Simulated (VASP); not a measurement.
# Ba3CaO4 (Pm-3m) in VASP: a series of runs

Runs on Ba3CaO4. Level: r2SCAN. Tasks: single point, relaxation of cell and atoms.

All numbers are computed with VASP 6.6.1; they aren't measurements. Logs are shortened: lines on timing, memory, paths and dates and some standing lists are left out, and cuts for length are marked.

## Step 1: The cell of the first run

Symmetry: Pm-3m, No. 221, cubic system. Conventional cell: a = 5.234 Å, b = 5.234 Å, c = 5.234 Å, α = 90.00°, β = 90.00°, γ = 90.00°. Ba (site symmetry 4/mmm) has 6 O at 2.62 Å within 3.5 Å. Within 3.5 Å of Ca (site symmetry m-3m) lie 6 O at 2.62 Å. Within 3.5 Å of O (site symmetry m-3m) lie 6 Ba at 2.62 Å. O (site symmetry 4/mmm) has 4 Ba at 2.62 Å and 2 Ca at 2.62 Å within 3.5 Å.

## Step 2: Single point, r2SCAN

POSCAR

```
Ba3CaO4
1.0
    5.2337580384      0.0000000000      0.0000000000
    0.0000000000      5.2337580384      0.0000000000
    0.0000000000      0.0000000000      5.2337580384
Ba Ca O
3 1 4
Direct
    0.0000000000      0.0000000000      0.5000000000
    0.0000000000      0.5000000000      0.0000000000
    0.5000000000      0.0000000000      0.0000000000
    0.5000000000      0.5000000000      0.5000000000
    0.0000000000      0.0000000000      0.0000000000
    0.5000000000      0.5000000000      0.0000000000
    0.0000000000      0.5000000000      0.5000000000
    0.5000000000      0.0000000000      0.5000000000
```

INCAR.step1

```
PREC = Accurate
ENCUT = 520
ISMEAR = 0
SIGMA = 0.01
LREAL = False
LASPH = True
NELM = 80
NBANDS = 42
GGA = PE
ALGO = Normal
EDIFF = 1E-4
LWAVE = True
LCHARG = False
```

INCAR.step2

```
PREC = Accurate
ENCUT = 520
EDIFF = 1E-7
ISMEAR = 0
SIGMA = 0.01
LREAL = False
LASPH = True
NELM = 80
ALGO = Normal
ISIF = 2
LWAVE = False
LCHARG = False
METAGGA = R2SCAN
LMIXTAU = True
NBANDS = 42
ISTART = 1
```

KPOINTS

```
regular mesh
0
Gamma
  3 3 3
```

Potentials or basis: VASP PAW PBE potentials, release 64 (Ba_sv, Ca_sv, O).

Launch:

```console
$ cat potpaw_PBE.64/Ba_sv/POTCAR potpaw_PBE.64/Ca_sv/POTCAR potpaw_PBE.64/O/POTCAR > POTCAR
$ cp INCAR.step1 INCAR
$ mpirun -np 1 vasp_std > vasp.out
$ cp INCAR.step2 INCAR
$ mpirun -np 1 vasp_std > vasp.out
```

OUTCAR:

```text
PREC = Accurate
   ENCUT = 520
   EDIFF = 1E-7
   ISMEAR = 0
   LREAL = False
   LASPH = True
   NELM = 80
   ISIF = 2
   METAGGA = R2SCAN
   ISTART = 1

 ion  position               nearest neighbor table
   1  0.000  0.000  0.500-   5 2.62   7 2.62   8 2.62   5 2.62   7 2.62   8 2.62   2 3.70   3 3.70
                             2 3.70   2 3.70   4 3.70   3 3.70   2 3.70   3 3.70   4 3.70   4 3.70
   2  0.000  0.500  0.000-   5 2.62   6 2.62   7 2.62   7 2.62   5 2.62   6 2.62   1 3.70   4 3.70
                             1 3.70   1 3.70   3 3.70   3 3.70   1 3.70   3 3.70   4 3.70   4 3.70
   3  0.500  0.000  0.000-   5 2.62   6 2.62   8 2.62   8 2.62   6 2.62   5 2.62   1 3.70   4 3.70
                             1 3.70   2 3.70   4 3.70   2 3.70   4 3.70   1 3.70   2 3.70   4 3.70
   4  0.500  0.500  0.500-   1 3.70   2 3.70   3 3.70   2 3.70   3 3.70   1 3.70   3 3.70   3 3.70
                             1 3.70   2 3.70   2 3.70   1 3.70
   5  0.000  0.000  0.000-   1 2.62   2 2.62   3 2.62   1 2.62   2 2.62   3 2.62
   6  0.500  0.500  0.000-   2 2.62   3 2.62   3 2.62   2 2.62
   7  0.000  0.500  0.500-   1 2.62   2 2.62   2 2.62   1 2.62
   8  0.500  0.000  0.500-   1 2.62   3 2.62   3 2.62   1 2.62

  LATTYP: Found a simple cubic cell.
 ALAT       =     5.2337580384

  Lattice vectors:

 A1 = (   5.2337580384,   0.0000000000,   0.0000000000)
 A2 = (   0.0000000000,   5.2337580384,   0.0000000000)
 A3 = (   0.0000000000,   0.0000000000,   5.2337580384)

Analysis of symmetry for initial positions (statically):
=====================================================================
 Subroutine PRICEL returns:
 Original cell was already a primitive cell.

 Routine SETGRP: Setting up the symmetry group for a
 simple cubic supercell.

 Subroutine GETGRP returns: Found 48 space group operations
 (whereof 48 operations were pure point group operations)
 out of a pool of 48 trial point group operations.

The static configuration has the point symmetry O_h .

Analysis of symmetry for dynamics (positions and initial velocities):
=====================================================================
 Subroutine PRICEL returns:
 Original cell was already a primitive cell.

 Routine SETGRP: Setting up the symmetry group for a
 simple cubic supercell.

 Subroutine GETGRP returns: Found 48 space group operations
 (whereof 48 operations were pure point group operations)
 out of a pool of 48 trial point group operations.

[... 95 lines left out ...]
   IBRION =     -1    ionic relax: 0-MD 1-quasi-New 2-CG
   NFREE  =      0    steps in history (QN), initial steepest desc. (CG)
   ISIF   =      2    stress and relaxation
   ISYM   =      2    0-nonsym 1-usesym 2-fastsym
   POTIM  = 0.5000    time-step for ionic-motion
   TEBEG  =    0.0;   TEEND  =   0.0 temperature during run
   PSTRESS=    0.0 pullay stress
   NELECT =      64.0000    total number of electrons
   NUPDOWN=      -1.0000    fix difference up-down
   EMIN   =  10.00;   EMAX   =-10.00  energy-range for DOS
   EFERMI =   0.00;   METHOD = LEGACY
   ISMEAR =     0;   SIGMA  =   0.01  broadening in eV -4-tet -1-fermi 0-gaus
   EFERMI_NEDOS =   21; number of points for ismear=-14 and -15
   IALGO  =     38    algorithm
   IMIX   =      4    mixing-type and parameters
     AMIX     =   0.40;   BMIX     =  1.00
     AMIX_MAG =   1.60;   BMIX_MAG =  1.00
  volume/ion in A,a.u.               =      17.92       120.93
  Fermi-wavevector in a.u.,A,eV,Ry     =   1.251184  2.364395 21.299395  1.565461
  Thomas-Fermi vector in A             =   2.385143
   LORBIT       =      0    0 simple, 1 ext, 2 COOP (PROOUT), +10 PAW based schemes
   METAGGA = R2SCAN    functional components
   LHFCALC =     F    Hartree Fock is set to
   AEXX    =    0.0000 exact exchange contribution
   IVDW    =     0    specifies the selected vdW correction
   LEPSILON=     F    determine dielectric tensor
   LRPA    =     F    only Hartree local field effects (RPA)
 non-spin polarized calculation
 Gauss-broadening in eV      SIGMA  =   0.01
  energy-cutoff  :      520.00
  volume of cell :      143.36
 maximum number of plane-waves:      3887
 NGX is ok and might be reduce to    40
   NGX = 19   NGY = 19   NGZ = 19

 number of electron      64.0000005 magnetization

 Free energy of the ion-electron system (eV)
  ---------------------------------------------------
  ext. energy  EPLUGINS =         0.00000000
  ---------------------------------------------------
  free energy    TOTEN  =      -131.11341108 eV

  energy without entropy =     -131.11341108  energy(sigma->0) =     -131.11341108

 E-fermi :   2.8383     XC(G=0): -10.7352

 val. band max:        2.7310272778   @ k =   0.0000   0.0000   0.0000
 cond. band min:       4.7030389661   @ k =   0.0000   0.0000   0.0000
 fundamental gap:      1.9720116883
 Fermi energy:         2.8382926384

 k-point     1 :       0.0000    0.0000    0.0000
  band No.  band energies     occupation
      1     -39.0156      2.00000
      2     -23.8526      2.00000
      3     -23.3260      2.00000
      4     -23.3260      2.00000
      5     -19.1640      2.00000
      6     -19.1640      2.00000
[... 169 lines left out ...]
     41       9.4260      0.00000
     42       9.8183      0.00000

------------------------ aborting loop because EDIFF is reached ----------------------------------------

  FORCE on cell =-STRESS in cart. coord.  units (eV):
  Direction    XX          YY          ZZ          XY          YZ          ZX
  --------------------------------------------------------------------------------------
  -------------------------------------------------------------------------------------
  Total       11.3190429     11.3190429     11.3190429      0.0000000     -0.0000000     -0.0000000
  in kB      126.4967489    126.4967489    126.4967489      0.0000000     -0.0000000     -0.0000000
  external PRESSURE =     126.4967489 kB  Pullay stress =       0.0000000 kB

 VOLUME and BASIS-vectors are now :
 -----------------------------------------------------------------------------
  energy-cutoff  :      520.00
  volume of cell :      143.36
      direct lattice vectors                 reciprocal lattice vectors
     5.233758038  0.000000000  0.000000000     0.191067297  0.000000000  0.000000000
     0.000000000  5.233758038  0.000000000     0.000000000  0.191067297  0.000000000
     0.000000000  0.000000000  5.233758038     0.000000000  0.000000000  0.191067297

 POSITION                                       TOTAL-FORCE (eV/Angst)
 -----------------------------------------------------------------------------------
      0.00000      0.00000      2.61688         0.000000      0.000000      0.000000
      0.00000      2.61688      0.00000         0.000000      0.000000      0.000000
      2.61688      0.00000      0.00000         0.000000      0.000000      0.000000
      2.61688      2.61688      2.61688         0.000000      0.000000      0.000000
      0.00000      0.00000      0.00000         0.000000      0.000000      0.000000
      2.61688      2.61688      0.00000         0.000000      0.000000      0.000000
      0.00000      2.61688      2.61688         0.000000      0.000000      0.000000
      2.61688      0.00000      2.61688         0.000000      0.000000      0.000000
 -----------------------------------------------------------------------------------
    total drift:                                0.000000      0.000000     -0.000000

  FREE ENERGIE OF THE ION-ELECTRON SYSTEM (eV)
  ---------------------------------------------------
  free  energy   TOTEN  =      -131.1134110832 eV

  energy  without entropy=     -131.1134110832  energy(sigma->0) =     -131.11341108
```

OUTCAR.step1:

```text
PREC = Accurate
   ENCUT = 520
   ISMEAR = 0
   LREAL = False
   LASPH = True
[... 405 lines left out ...]
      0.00000      0.00000      0.00000         0.000000      0.000000      0.000000
      2.61688      2.61688      0.00000         0.000000      0.000000      0.000000
      0.00000      2.61688      2.61688         0.000000      0.000000      0.000000
      2.61688      0.00000      2.61688         0.000000      0.000000      0.000000
 -----------------------------------------------------------------------------------
    total drift:                                0.000000      0.000000     -0.000000

  FREE ENERGIE OF THE ION-ELECTRON SYSTEM (eV)
  ---------------------------------------------------
  free  energy   TOTEN  =       -46.3739003513 eV

  energy  without entropy=      -46.3739003513  energy(sigma->0) =      -46.37390035
```

It took 95 s on 1 thread of AMD EPYC 9R45 (Zen 5), shared host; peak memory 0.24 GiB.

Results:

| Property | Result |
| --- | --- |
| Free energy | -131.1134 eV |
| Pressure | 12.6 GPa |
| Band gap on the k mesh | 1.97 eV |

Levels at points of the mesh, in eV from the valence-band top:
| k point | band 30 | band 31 | band 32 | band 33 | band 34 | band 35 |
| --- | --- | --- | --- | --- | --- | --- |
| (0.00, 0.00, 0.00) | 0.00 | 0.00 | 0.00 | 1.97 | 1.97 | 1.97 |

Caveat: the cell stands under pressure; the PAW data sets were made with another functional, which shifts forces and pressure a little; spin-orbit coupling is left out, which moves the levels of the heavy elements.

## Step 3: Relaxation of cell and atoms, r2SCAN, target pressure 10 GPa, at which the enthalpy is minimised

This run uses another cell than the first one, of 20.56 Å³/atom.

POSCAR: that of step 2 with these lines changed.

```diff
@@ -2,5 +2,5 @@
 1.0
-    5.2337580384      0.0000000000      0.0000000000
-    0.0000000000      5.2337580384      0.0000000000
-    0.0000000000      0.0000000000      5.2337580384
+    5.4787720000      0.0000000000      0.0000000000
+    0.0000000000      5.4787720000      0.0000000000
+    0.0000000000      0.0000000000      5.4787720000
 Ba Ca O
```

INCAR.step1

```
SYSTEM = Ba3CaO4
PREC = Accurate
ENCUT = 600
ISMEAR = 0
SIGMA = 0.01
LREAL = .False.
LASPH = .True.
NELM = 100
GGA = PE
ALGO = Normal
EDIFF = 1E-4
LWAVE = .True.
LCHARG = .False.
```

INCAR.step2

```
SYSTEM = Ba3CaO4
PREC = Accurate
ENCUT = 600
EDIFF = 1E-6
ISMEAR = 0
SIGMA = 0.01
LREAL = .False.
LASPH = .True.
NELM = 100
ALGO = Normal
ISIF = 3
LWAVE = .False.
LCHARG = .False.
METAGGA = R2SCAN
LMIXTAU = .True.
IBRION = 2
NSW = 60
EDIFFG = -0.01
PSTRESS = 100.0
ISTART = 1
```

KPOINTS

```
regular mesh
0
Gamma
  3 3 3
  0 0 0
```

Potentials or basis: VASP PAW PBE potentials, release 64 (Ba_sv, Ca_sv, O).

Launch:

```console
$ cat potpaw_PBE.64/Ba_sv/POTCAR potpaw_PBE.64/Ca_sv/POTCAR potpaw_PBE.64/O/POTCAR > POTCAR
$ cp INCAR.step1 INCAR
$ mpirun -np 1 vasp_std > vasp.out
$ cp INCAR.step2 INCAR
$ mpirun -np 1 vasp_std > vasp.out
```

Run time: 6.9 min. Hardware: 1 thread of AMD EPYC 9R45 (Zen 5), shared host; peak memory 0.35 GiB.

It converged, with:

* Free energy: -131.3446 eV
* Relaxed volume: 18.26 Å³/atom
* Relaxed cell: a = 5.267 Å, b = 5.267 Å, c = 5.267 Å, α = 90.00°, β = 90.00°, γ = 90.00°
* Space group after relaxing (to 0.1 Å): Pm-3m (No. 221)
* Energy change on relaxing (the run minimises the enthalpy): +52.9 meV/atom
* Ionic steps: 4
* Pressure after relaxing: 10.1 GPa
* Band gap on the k mesh: 2.06 eV

Step by step:
```tsv
step	energy change (eV)	largest force (eV/Å)	pressure (GPa)	volume (Å³)
1	0.0000	0.0000	-1.42	164.46
2	1.9425	0.0000	25.71	132.00
3	0.4019	0.0000	9.77	146.46
4	0.4233	0.0000	10.06	146.12
```

Final structure:
```
Ba Ca O
1.0
     5.26706    0.00000    0.00000
     0.00000    5.26706    0.00000
     0.00000    0.00000    5.26706
Ba Ca O
3 1 4
Direct
  0.00000 0.00000 0.50000
  0.00000 0.50000 0.00000
  0.50000 0.00000 0.00000
  0.50000 0.50000 0.50000
  0.00000 0.00000 0.00000
  0.50000 0.50000 0.00000
  0.00000 0.50000 0.50000
  0.50000 0.00000 0.50000
```

Levels at points of the mesh, in eV from the valence-band top:
```csv
k point,band 30,band 31,band 32,band 33,band 34,band 35
"(0.00, 0.00, 0.00)",0.00,0.00,0.00,2.06,2.06,2.06
```

Caveat: the cell is relaxed towards a set pressure, so the run minimises the enthalpy, not the energy; the PAW data sets were made with another functional, which shifts forces and pressure a little; spin-orbit coupling is left out, which moves the levels of the heavy elements.

(Part 1 of 2 ends here.)
